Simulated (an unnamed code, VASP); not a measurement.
# CaAl2Si2O8 (glassy CaAl2Si2O8): VASP beside the unnamed code

One calculation is typed for both programs; each brings its own data sets. How far apart do they land? Of the first pair: The structure shown is the start of the unnamed-code relaxation below; VASP solves that cell, so the two are compared at the walk's first step.

Program: the unnamed code. Level of theory: plane waves, with VASP 6.6.1 beside it; PBE. Results are calculated unless marked as measured.

### 1. The starting structure

The cell holds 130 atoms: 20 Al, 10 Ca, 80 O and 20 Si. Cell: a = 11.949 Å, b = 11.949 Å, c = 11.949 Å, α = 90.0°, β = 90.0°, γ = 90.0°. As first built, before any earlier steps moved the atoms or strained the cell (in the runner's words): 130 atoms (20 Al, 10 Ca, 80 O, 20 Si) placed at random at 2.71 g/cm^3, melted at 4500 K for 20 ps at fixed volume with the Morse and Coulomb pair potential with partial charges (Pedone, Malavasi, Menziani, Cormack and Segre, J. Phys. Chem. B 110, 11780 (2006)). Quenched from 4500 K to 300 K at 10 K/ps and fixed volume, held 5 ps.

### 2. The unnamed code: relaxation, PBE

The unnamed code runs on its default PAW (the set named soft_2) files.

The two programs are compared at the cell with which this relaxation starts, whose forces are those of its first step.

The input, input.yaml:

```yaml
crystal:
  lattice:
    - [11.9487, 0.0, 0.0]
    - [0.0, 11.9487, 0.0]
    - [0.0, 0.0, 11.9487]
  atoms:
    - { symbol: Al, position: [0.03769, 0.61544, 0.9625] }
    - { symbol: Al, position: [0.75068, 0.79723, 0.44807] }
    - { symbol: Al, position: [0.26026, 0.70404, 0.64716] }
    - { symbol: Al, position: [0.38646, 0.34289, 0.31949] }
    - { symbol: Al, position: [0.03226, 0.08632, 0.86286] }
    - { symbol: Al, position: [0.03139, 0.67626, 0.72256] }
    - { symbol: Al, position: [0.9132, 0.61026, 0.2076] }
    - { symbol: Al, position: [0.26379, 0.44104, 0.71245] }
    - { symbol: Al, position: [0.97813, 0.68902, 0.45241] }
    - { symbol: Al, position: [0.31801, 0.24438, 0.57383] }
    - { symbol: Al, position: [0.05637, 0.36768, 0.84661] }
    - { symbol: Al, position: [0.12794, 0.48839, 0.5355] }
    - { symbol: Al, position: [0.05564, 0.7944, 0.10375] }
    - { symbol: Al, position: [0.91693, 0.48452, 0.63702] }
    - { symbol: Al, position: [0.47319, 0.69872, 0.97032] }
    - { symbol: Al, position: [0.79163, 0.14383, 0.34326] }
    - { symbol: Al, position: [0.95361, 0.89687, 0.60057] }
    - { symbol: Al, position: [0.93204, 0.84892, 0.86688] }
    - { symbol: Al, position: [0.32863, 0.85152, 0.12434] }
    - { symbol: Al, position: [0.75589, 0.95626, 0.96501] }
    - { symbol: Ca, position: [0.50382, 0.65566, 0.31904] }
    - { symbol: Ca, position: [0.74461, 0.6394, 0.82559] }
    - { symbol: Ca, position: [0.06907, 0.00162, 0.3099] }
    - { symbol: Ca, position: [0.57405, 0.90684, 0.14813] }
    - { symbol: Ca, position: [0.54487, 0.43391, 0.01905] }
    - { symbol: Ca, position: [0.24104, 0.85523, 0.8818] }
    - { symbol: Ca, position: [0.38955, 0.02905, 0.28791] }
    - { symbol: Ca, position: [0.36304, 0.96324, 0.61338] }
    - { symbol: Ca, position: [0.58094, 0.27875, 0.52604] }
    - { symbol: Ca, position: [0.74017, 0.44055, 0.30762] }
[... 94 atom lines left out ...]
    - { symbol: Si, position: [0.55387, 0.99206, 0.83905] }
    - { symbol: Si, position: [0.26673, 0.54147, 0.05868] }
    - { symbol: Si, position: [0.7616, 0.23184, 0.00566] }
    - { symbol: Si, position: [0.61174, 0.00764, 0.48579] }
    - { symbol: Si, position: [0.30492, 0.31407, 0.94045] }
    - { symbol: Si, position: [0.95957, 0.37501, 0.08896] }
kpoints:
  mp_grid: { grid: [1, 1, 1] }
hamiltonian:
  xc: pbe
scf:
  occupations: { method: gaussian, width: 0.05 }
output:
  forces: true
relax:
  f_tol: 0.05
  max_steps: 150
  cell: {}
```

The run is started by

```sh
dft run input.yaml --threads 4 --pin off --max-ram 8192MiB --backend cpu --events-out ev --progress --plain --runs-dir out
```

Numbers of over 12 decimals in the logs are rounded to 6 here.

Log:

```text
Engine: dft, x86_64-unknown-linux-gnu
Pseudopotentials: kind: paw
Pseudopotential: Al, paw, valence charge 3, recommended cutoff 420 eV (normal), Al.paw
Pseudopotential: Ca, paw, valence charge 10, recommended cutoff 420 eV (normal), Ca.paw
Pseudopotential: O, paw, valence charge 6, recommended cutoff 420 eV (normal), O.paw
Pseudopotential: Si, paw, valence charge 4, recommended cutoff 420 eV (normal), Si.paw
Functional definition: PBE
  parameter kappa = 0.804
  parameter beta = 0.066725
  exchange = pbe_x(kappa = kappa, mu = beta*pi^2/3)
  correlation = pbe_c(beta = beta)
Crystal: 130 atoms, lattice volume = 1705.933 Å³
Basis set: ecut = 420 eV, 33371 PW (Γ), exchange–correlation on 160×160×160 points (8 copies of the dense FFT grid, shifted against one another)
Bands: 490, of which v1, the nominal top of the filled ones, is band 360 counted from 1 (359 counted from 0)
Symmetry: 1 space group operations
Space group: P1 (ITA 1), of the structure as read, at distance tolerance 1.2e-4 Å
k-points: 1
Non-local potential: Al, projectors of the file, l = 0: 2, l = 1: 2, l = 2: 1
Non-local potential: Ca, projectors of the file, l = 0: 3, l = 1: 2, l = 2: 2
Non-local potential: O, projectors of the file, l = 0: 2, l = 1: 2, l = 2: 1
Non-local potential: Si, projectors of the file, l = 0: 2, l = 1: 2, l = 2: 2
PAW form: soft (Blöchl's): semilocal exchange-correlation on the pseudo side does not see the compensation charge
PAW one-centre angular grid: Al, 110 points (default); XC on 64 Gauss nodes
PAW one-centre angular grid: Ca, 110 points (default); XC on 64 Gauss nodes
PAW one-centre angular grid: O, 110 points (default); XC on 64 Gauss nodes
PAW one-centre angular grid: Si, 110 points (default); XC on 64 Gauss nodes
Initial density: superposition of atomic densities (neutral atoms: chi_scale 0, normalization atom), corrected by the library's trained network
Initial wavefunctions: pseudopotential atomic-orbital guess
Functional: x = pbe(κ = 0.804, μ = 0.219515), c = pbe(β = 0.066725)
SCF iter   1: F=—  HF=-87193.093681 eV  |F-HF|=—  |Δ(HF+E_count)|=         —  Δρ=1.99e-3  dr2=8.85e-2  ethr=1.77e-3  ⟨swp⟩=7.0  Hψ=2360  notcnv=0  defer=105
preconditioner: auto → Resta (q_TF=auto, 2.363 Å⁻¹)  ε∞=3.4  [insulator: Δε(μ)=3.391 eV  Ē_g=15.380 eV  σ=0.050 eV  W_gap=1.00  n_scr=388 (ndim 8)  ℏωp=23.8 eV  f_vac=0.091  D(μ)=0.00/eV (n_scr^D=0)  ε∞_Penn≈3.4]
SCF iter   2: F=—  HF=-87193.101914 eV  |F-HF|=—  |Δ(HF+E_count)|=   8.23e-3  Δρ=1.09e-3  dr2=2.20e-2  ethr=1.23e-5  ⟨swp⟩=2.0  Hψ=912  notcnv=0  defer=112
SCF iter   3: F=—  HF=-87193.105663 eV  |F-HF|=—  |Δ(HF+E_count)|=   3.75e-3  Δρ=4.67e-4  dr2=5.94e-3  ethr=3.05e-6  ⟨swp⟩=2.0  Hψ=607  notcnv=0  defer=112
SCF iter   4: F=—  HF=-87193.106555 eV  |F-HF|=—  |Δ(HF+E_count)|=   8.92e-4  Δρ=1.59e-4  dr2=5.02e-4  ethr=8.24e-7  ⟨swp⟩=2.0  Hψ=607  notcnv=0  defer=112
SCF iter   5: F=—  HF=-87193.106599 eV  |F-HF|=—  |Δ(HF+E_count)|=   4.40e-5  Δρ=8.47e-5  dr2=1.28e-4  ethr=6.98e-8  ⟨swp⟩=2.0  Hψ=623  notcnv=0  defer=112
SCF iter   6: F=—  HF=-87193.106611 eV  |F-HF|=—  |Δ(HF+E_count)|=   1.17e-5  Δρ=4.90e-5  dr2=3.50e-5  ethr=1.78e-8  ⟨swp⟩=2.0  Hψ=626  notcnv=0  defer=112
SCF iter   7: F=—  HF=-87193.105934 eV  |F-HF|=—  |Δ(HF+E_count)|=   6.77e-4  Δρ=1.29e-5  dr2=2.45e-6  ethr=4.87e-9  ⟨swp⟩=2.0  Hψ=845  notcnv=0  defer=126
SCF iter   8: F=—  HF=-87193.105936 eV  |F-HF|=—  |Δ(HF+E_count)|=   1.84e-6  Δρ=8.53e-6  dr2=1.06e-6  ethr=3.40e-10  ⟨swp⟩=2.0  Hψ=713  notcnv=0  defer=126
SCF iter   9: F=-87193.105936 eV  HF=-87193.105936 eV  |F-HF|=1.92e-8  |Δ(HF+E_count)|=   6.16e-8  Δρ=2.10e-6  dr2=6.62e-8  ethr=1.39e-11  ⟨swp⟩=2.0  Hψ=1524  notcnv=0
SCF 1 converged in 9 iterations: F = -87193.105936 eV  dr2 = 6.62e-8
  greatest PAW one-centre occupation: 0.995 electrons in one spin orbital (limit 2), on the Ca atom at site 23 (counted from 0), in its partial waves of l = 0
relax step   1: F+E_penalty+E_count = -87193.10593618 eV  Δ(F+E_penalty+E_count) = +0.000e0 eV  max|allowed force component| = 5.215e0 eV/Å  Δτ_max = 0.0000 Å  P = +4.016 GPa  Ω = 1705.933 Å³  (9 SCF iters, dr2 threshold 1.00e-7 eV, accepted)
Crystal: 130 atoms, lattice volume = 1697.490 Å³
Basis set: ecut = 420 eV, 33159 PW (Γ), exchange–correlation on 160×160×160 points (8 copies of the dense FFT grid, shifted against one another)
Initial density: handed on by an earlier stage of this run
Initial wavefunctions: those handed on with the density
iter 1 solved again at ethr=3.52e-4 eV; its pass at ethr=3.10e-3 eV (dr2=2.54e0 eV) is discarded
SCF iter   1: F=—  HF=-87199.485683 eV  |F-HF|=—  |Δ(HF+E_count)|=         —  Δρ=1.19e-2  dr2=2.61e0  ethr=3.52e-4  ⟨swp⟩=4.0  Hψ=2433  notcnv=0
[...]
- { symbol: Ca, position: [0.596097, 0.927567, 0.146310] }
    - { symbol: Ca, position: [0.534819, 0.434971, 0.056193] }
    - { symbol: Ca, position: [0.221361, 0.856500, 0.894883] }
    - { symbol: Ca, position: [0.389461, 0.030287, 0.304943] }
    - { symbol: Ca, position: [0.362587, 0.941145, 0.609188] }
    - { symbol: Ca, position: [0.583148, 0.278863, 0.533544] }
    - { symbol: Ca, position: [0.743984, 0.452406, 0.316189] }
    - { symbol: O, position: [0.043235, 0.434155, 0.711204] }
    - { symbol: O, position: [0.414618, 0.233269, 0.679733] }
    - { symbol: O, position: [0.542464, 0.104318, 0.201907] }
    - { symbol: O, position: [0.027361, 0.224797, 0.866095] }
    - { symbol: O, position: [0.878284, 0.795699, 0.490790] }
    - { symbol: O, position: [0.053056, 0.974316, 0.527885] }
    - { symbol: O, position: [0.608743, 0.303534, 0.738243] }
    - { symbol: O, position: [0.108904, 0.038921, 0.736041] }
    - { symbol: O, position: [0.409835, 0.268367, 0.449380] }
    - { symbol: O, position: [0.915414, 0.994100, 0.876532] }
    - { symbol: O, position: [0.647607, 0.274937, 0.078421] }
    - { symbol: O, position: [0.617469, 0.544175, 0.204913] }
    - { symbol: O, position: [0.682555, 0.989336, 0.780207] }
    - { symbol: O, position: [0.084189, 0.756556, 0.403037] }
    - { symbol: O, position: [0.016314, 0.648011, 0.098631] }
    - { symbol: O, position: [0.673672, 0.060316, 0.385858] }
    - { symbol: O, position: [0.433661, 0.857039, 0.224965] }
    - { symbol: O, position: [0.665933, 0.664291, 0.445030] }
    - { symbol: O, position: [0.137022, 0.124771, 0.180768] }
    - { symbol: O, position: [0.012831, 0.434140, 0.969948] }
    - { symbol: O, position: [0.749780, 0.851966, 0.295354] }
    - { symbol: O, position: [0.065507, 0.227829, 0.363347] }
    - { symbol: O, position: [0.214922, 0.544730, 0.192145] }
    - { symbol: O, position: [0.313987, 0.020226, 0.109707] }
[...]
- { symbol: O, position: [0.040073, 0.809233, 0.945900] }
    - { symbol: O, position: [0.790825, 0.815784, 0.890370] }
    - { symbol: O, position: [0.907816, 0.599499, 0.344948] }
    - { symbol: O, position: [0.262809, 0.284667, 0.268675] }
    - { symbol: O, position: [0.746881, 0.109711, 0.968620] }
    - { symbol: O, position: [0.858160, 0.223955, 0.443203] }
    - { symbol: O, position: [0.178829, 0.738844, 0.747922] }
    - { symbol: O, position: [0.165795, 0.503451, 0.416509] }
    - { symbol: Si, position: [0.685036, 0.568913, 0.544197] }
    - { symbol: Si, position: [0.493229, 0.613130, 0.733122] }
    - { symbol: Si, position: [0.595252, 0.227291, 0.202881] }
    - { symbol: Si, position: [0.678278, 0.625727, 0.105882] }
    - { symbol: Si, position: [0.212687, 0.093924, 0.062733] }
    - { symbol: Si, position: [0.493795, 0.239070, 0.790377] }
    - { symbol: Si, position: [0.743376, 0.063769, 0.678967] }
    - { symbol: Si, position: [0.984971, 0.258952, 0.475167] }
    - { symbol: Si, position: [0.108795, 0.076736, 0.604057] }
    - { symbol: Si, position: [0.254750, 0.551946, 0.325425] }
    - { symbol: Si, position: [0.746899, 0.302540, 0.766026] }
    - { symbol: Si, position: [0.217152, 0.789069, 0.406225] }
    - { symbol: Si, position: [0.135512, 0.249663, 0.243670] }
    - { symbol: Si, position: [0.840885, 0.920277, 0.212591] }
    - { symbol: Si, position: [0.550048, 0.990275, 0.839990] }
    - { symbol: Si, position: [0.276944, 0.548518, 0.067104] }
    - { symbol: Si, position: [0.760847, 0.234014, 0.00455183] }
    - { symbol: Si, position: [0.605750, 0.00322919, 0.489519] }
    - { symbol: Si, position: [0.305193, 0.323750, 0.944046] }
    - { symbol: Si, position: [0.960689, 0.370979, 0.090395] }
```

Wall time 4.6 min (4 threads of Intel Xeon Platinum 8223CL at 3.00GHz (Skylake/Cascade Lake), shared host); peak memory 2.5 GiB.

### 3. VASP: single point, PBE, start cell, pair 1

The same cell, functional, mesh and smearing now go to VASP, with its own data sets.

Lines of VASP's logs that name or quote its potential files are left out.

The input, INCAR:

```
SYSTEM = CaAl2Si2O8
PREC = Accurate
ENCUT = 520
EDIFF = 1E-06
NELM = 120
ISMEAR = 0
SIGMA = 0.05
LREAL = Auto
ALGO = Normal
GGA = PE
NBANDS = 464
LORBIT = 11
LWAVE = .FALSE.
LCHARG = .FALSE.
ISIF = 2
LASPH = .TRUE.
GGA_COMPAT = .FALSE.
EFERMI = MIDGAP
NCORE = 4
```

The input, POSCAR:

```
CaAl2Si2O8
1.0
   11.9487000000      0.0000000000      0.0000000000
    0.0000000000     11.9487000000      0.0000000000
    0.0000000000      0.0000000000     11.9487000000
Al Ca O Si
20 10 80 20
Direct
    0.0376861081      0.6154393365      0.9624980123
    0.7506758057      0.7972331718      0.4480738490
    0.2602626227      0.7040431177      0.6471582683
    0.3864604518      0.3428908584      0.3194908233
    0.0322629240      0.0863190138      0.8628637425
    0.0313925364      0.6762576682      0.7225639609
    0.9132039469      0.6102588566      0.2076041745
    0.2637860186      0.4410437956      0.7124540745
    0.9781315122      0.6890205629      0.4524090487
    0.3180094906      0.2443780495      0.5738281152
    0.0563659645      0.3676801660      0.8466109284
    0.1279386042      0.4883878581      0.5354975855
    0.0556378518      0.7943960431      0.1037518726
    0.9169282014      0.4845213287      0.6370232745
    0.4731895520      0.6987203629      0.9703231314
    0.7916258672      0.1438315465      0.3432590993
    0.9536100162      0.8968674416      0.6005674257
    0.9320428164      0.8489208031      0.8668809159
    0.3286298928      0.8515235967      0.1243398863
    0.7558897621      0.9562630244      0.9650087457
    0.5038204993      0.6556612853      0.3190388913
    0.7446082001      0.6394001021      0.8255877208
    0.0690702754      0.0016236076      0.3098998217
    0.5740540812      0.9068434223      0.1481332697
    0.5448709901      0.4339133127      0.0190480973
    0.2410387741      0.8552311130      0.8818030413
    0.3895486538      0.0290491853      0.2879141664
    0.3630436784      0.9632428632      0.6133805351
    0.5809418598      0.2787499895      0.5260404898
    0.7401725711      0.4405500180      0.3076234235
[... 94 atom lines left out ...]
    0.5538677848      0.9920577134      0.8390536209
    0.2667319457      0.5414731310      0.0586842083
    0.7615974960      0.2318411208      0.0056575192
    0.6117401893      0.0076409986      0.4857934336
    0.3049202005      0.3140676392      0.9404537732
    0.9595688234      0.3750115075      0.0889636529
```

The input, KPOINTS:

```
Automatic mesh
0
Gamma
1 1 1
0 0 0
```

The projector-augmented-wave data sets are Al, Ca_sv, O and Si (PBE family, release 64).

The run is started by

```sh
mpirun -np 16 vasp_gam
```

Log:

```text
[banner, memory and clock lines left out]
running   16 mpi-ranks, on    1 nodes
[...]
LDA part: xc-table for (Slater+PW92), standard interpolation
 POSCAR, INCAR and KPOINTS ok, starting setup
[...]
entering main loop
       N       E                     dE             d eps       ncg     rms          rms(c)
DAV:   1     0.762397385025E+04    0.76240E+04   -0.41979E+05   936   0.155E+03
DAV:   2    -0.337683762255E+03   -0.79617E+04   -0.76393E+04  1144   0.411E+02
DAV:   3    -0.108538477247E+04   -0.74770E+03   -0.74209E+03  1112   0.137E+02
DAV:   4    -0.110875340380E+04   -0.23369E+02   -0.23261E+02  1160   0.238E+01
[...]
DAV:  17    -0.962701507185E+03    0.37244E-06   -0.14171E-04  1128   0.246E-02    0.177E-02
DAV:  18    -0.962701507775E+03   -0.59020E-06   -0.29105E-05  1080   0.885E-03    0.125E-02
DAV:  19    -0.962701507634E+03    0.14080E-06   -0.55804E-06  1048   0.565E-03
   1 F= -.96270151E+03 E0= -.96270151E+03  d E =0.000000E+00
```

OUTCAR, selected parts (step 3):

```text
  Total       44.8249158     39.3698556     48.5801024      5.1164881      1.6441118      2.3892561
[...]
6.39090      1.52200      9.92520        -0.256416      0.985882      0.721764
      4.58570      9.65510      0.01050        -0.071920      0.240465     -2.040700
      8.43960      6.49530     11.80780        -0.343837     -1.296481     -2.454459
      7.78220     10.55080      6.13390         0.579674     -1.276240     -0.157402
      5.71650      0.13110      5.57290        -1.175588      0.163650     -0.390229
      4.62880      7.02750      0.25590         1.473815      0.496041      0.331058
      3.00210      9.68940      6.53500         0.493576      0.176937     -0.044624
      9.24850     11.13150      1.31230        -1.743415     -0.166581     -0.809056
      8.34170      2.79970      3.22600         1.910013      2.206183      1.508074
      3.45950      8.16390      4.45870         1.119771      0.540591     -0.669835
      4.75560      5.86800      8.86820         1.331332     -0.165725      0.238740
      3.25050      2.36010     11.90530         0.900912      1.076902     -0.325064
      2.82630      6.66320      7.29620        -0.480192      0.783903      0.670521
      9.12760      3.69970     10.67310        -0.331406      1.353544      3.020831
[...]
-----------------------------------------------------------------------------------
    total drift:                               -0.004331      0.035144     -0.024606

  FREE ENERGIE OF THE ION-ELECTRON SYSTEM (eV)
  ---------------------------------------------------
  free  energy   TOTEN  =      -962.7015076341 eV

  energy  without entropy=     -962.7015076341  energy(sigma->0) =     -962.70150763

[... 2 further parts left out ...]
[key lines of the parts left out:]
E-fermi :   4.3185
```

The run ends at a pressure of 4.16 GPa, with forces up to 5.7 eV/Å.

[end of part 1 of 2]

[Lines on the potential files, build, host, timing and source positions are cut from VASP's logs without a mark.]

[Logs are printed without paths, hosts, clocks, repeated set-up lines and the standing remarks that a program may print on its own settings, such as how far it seeks lower states.]

[Hosts, paths, dates, database ids (printed as entryN), source tags and the programs' standing remarks are cut or masked in the printed files.]

[VASP runs that did not converge can be left out without a line of their own.]
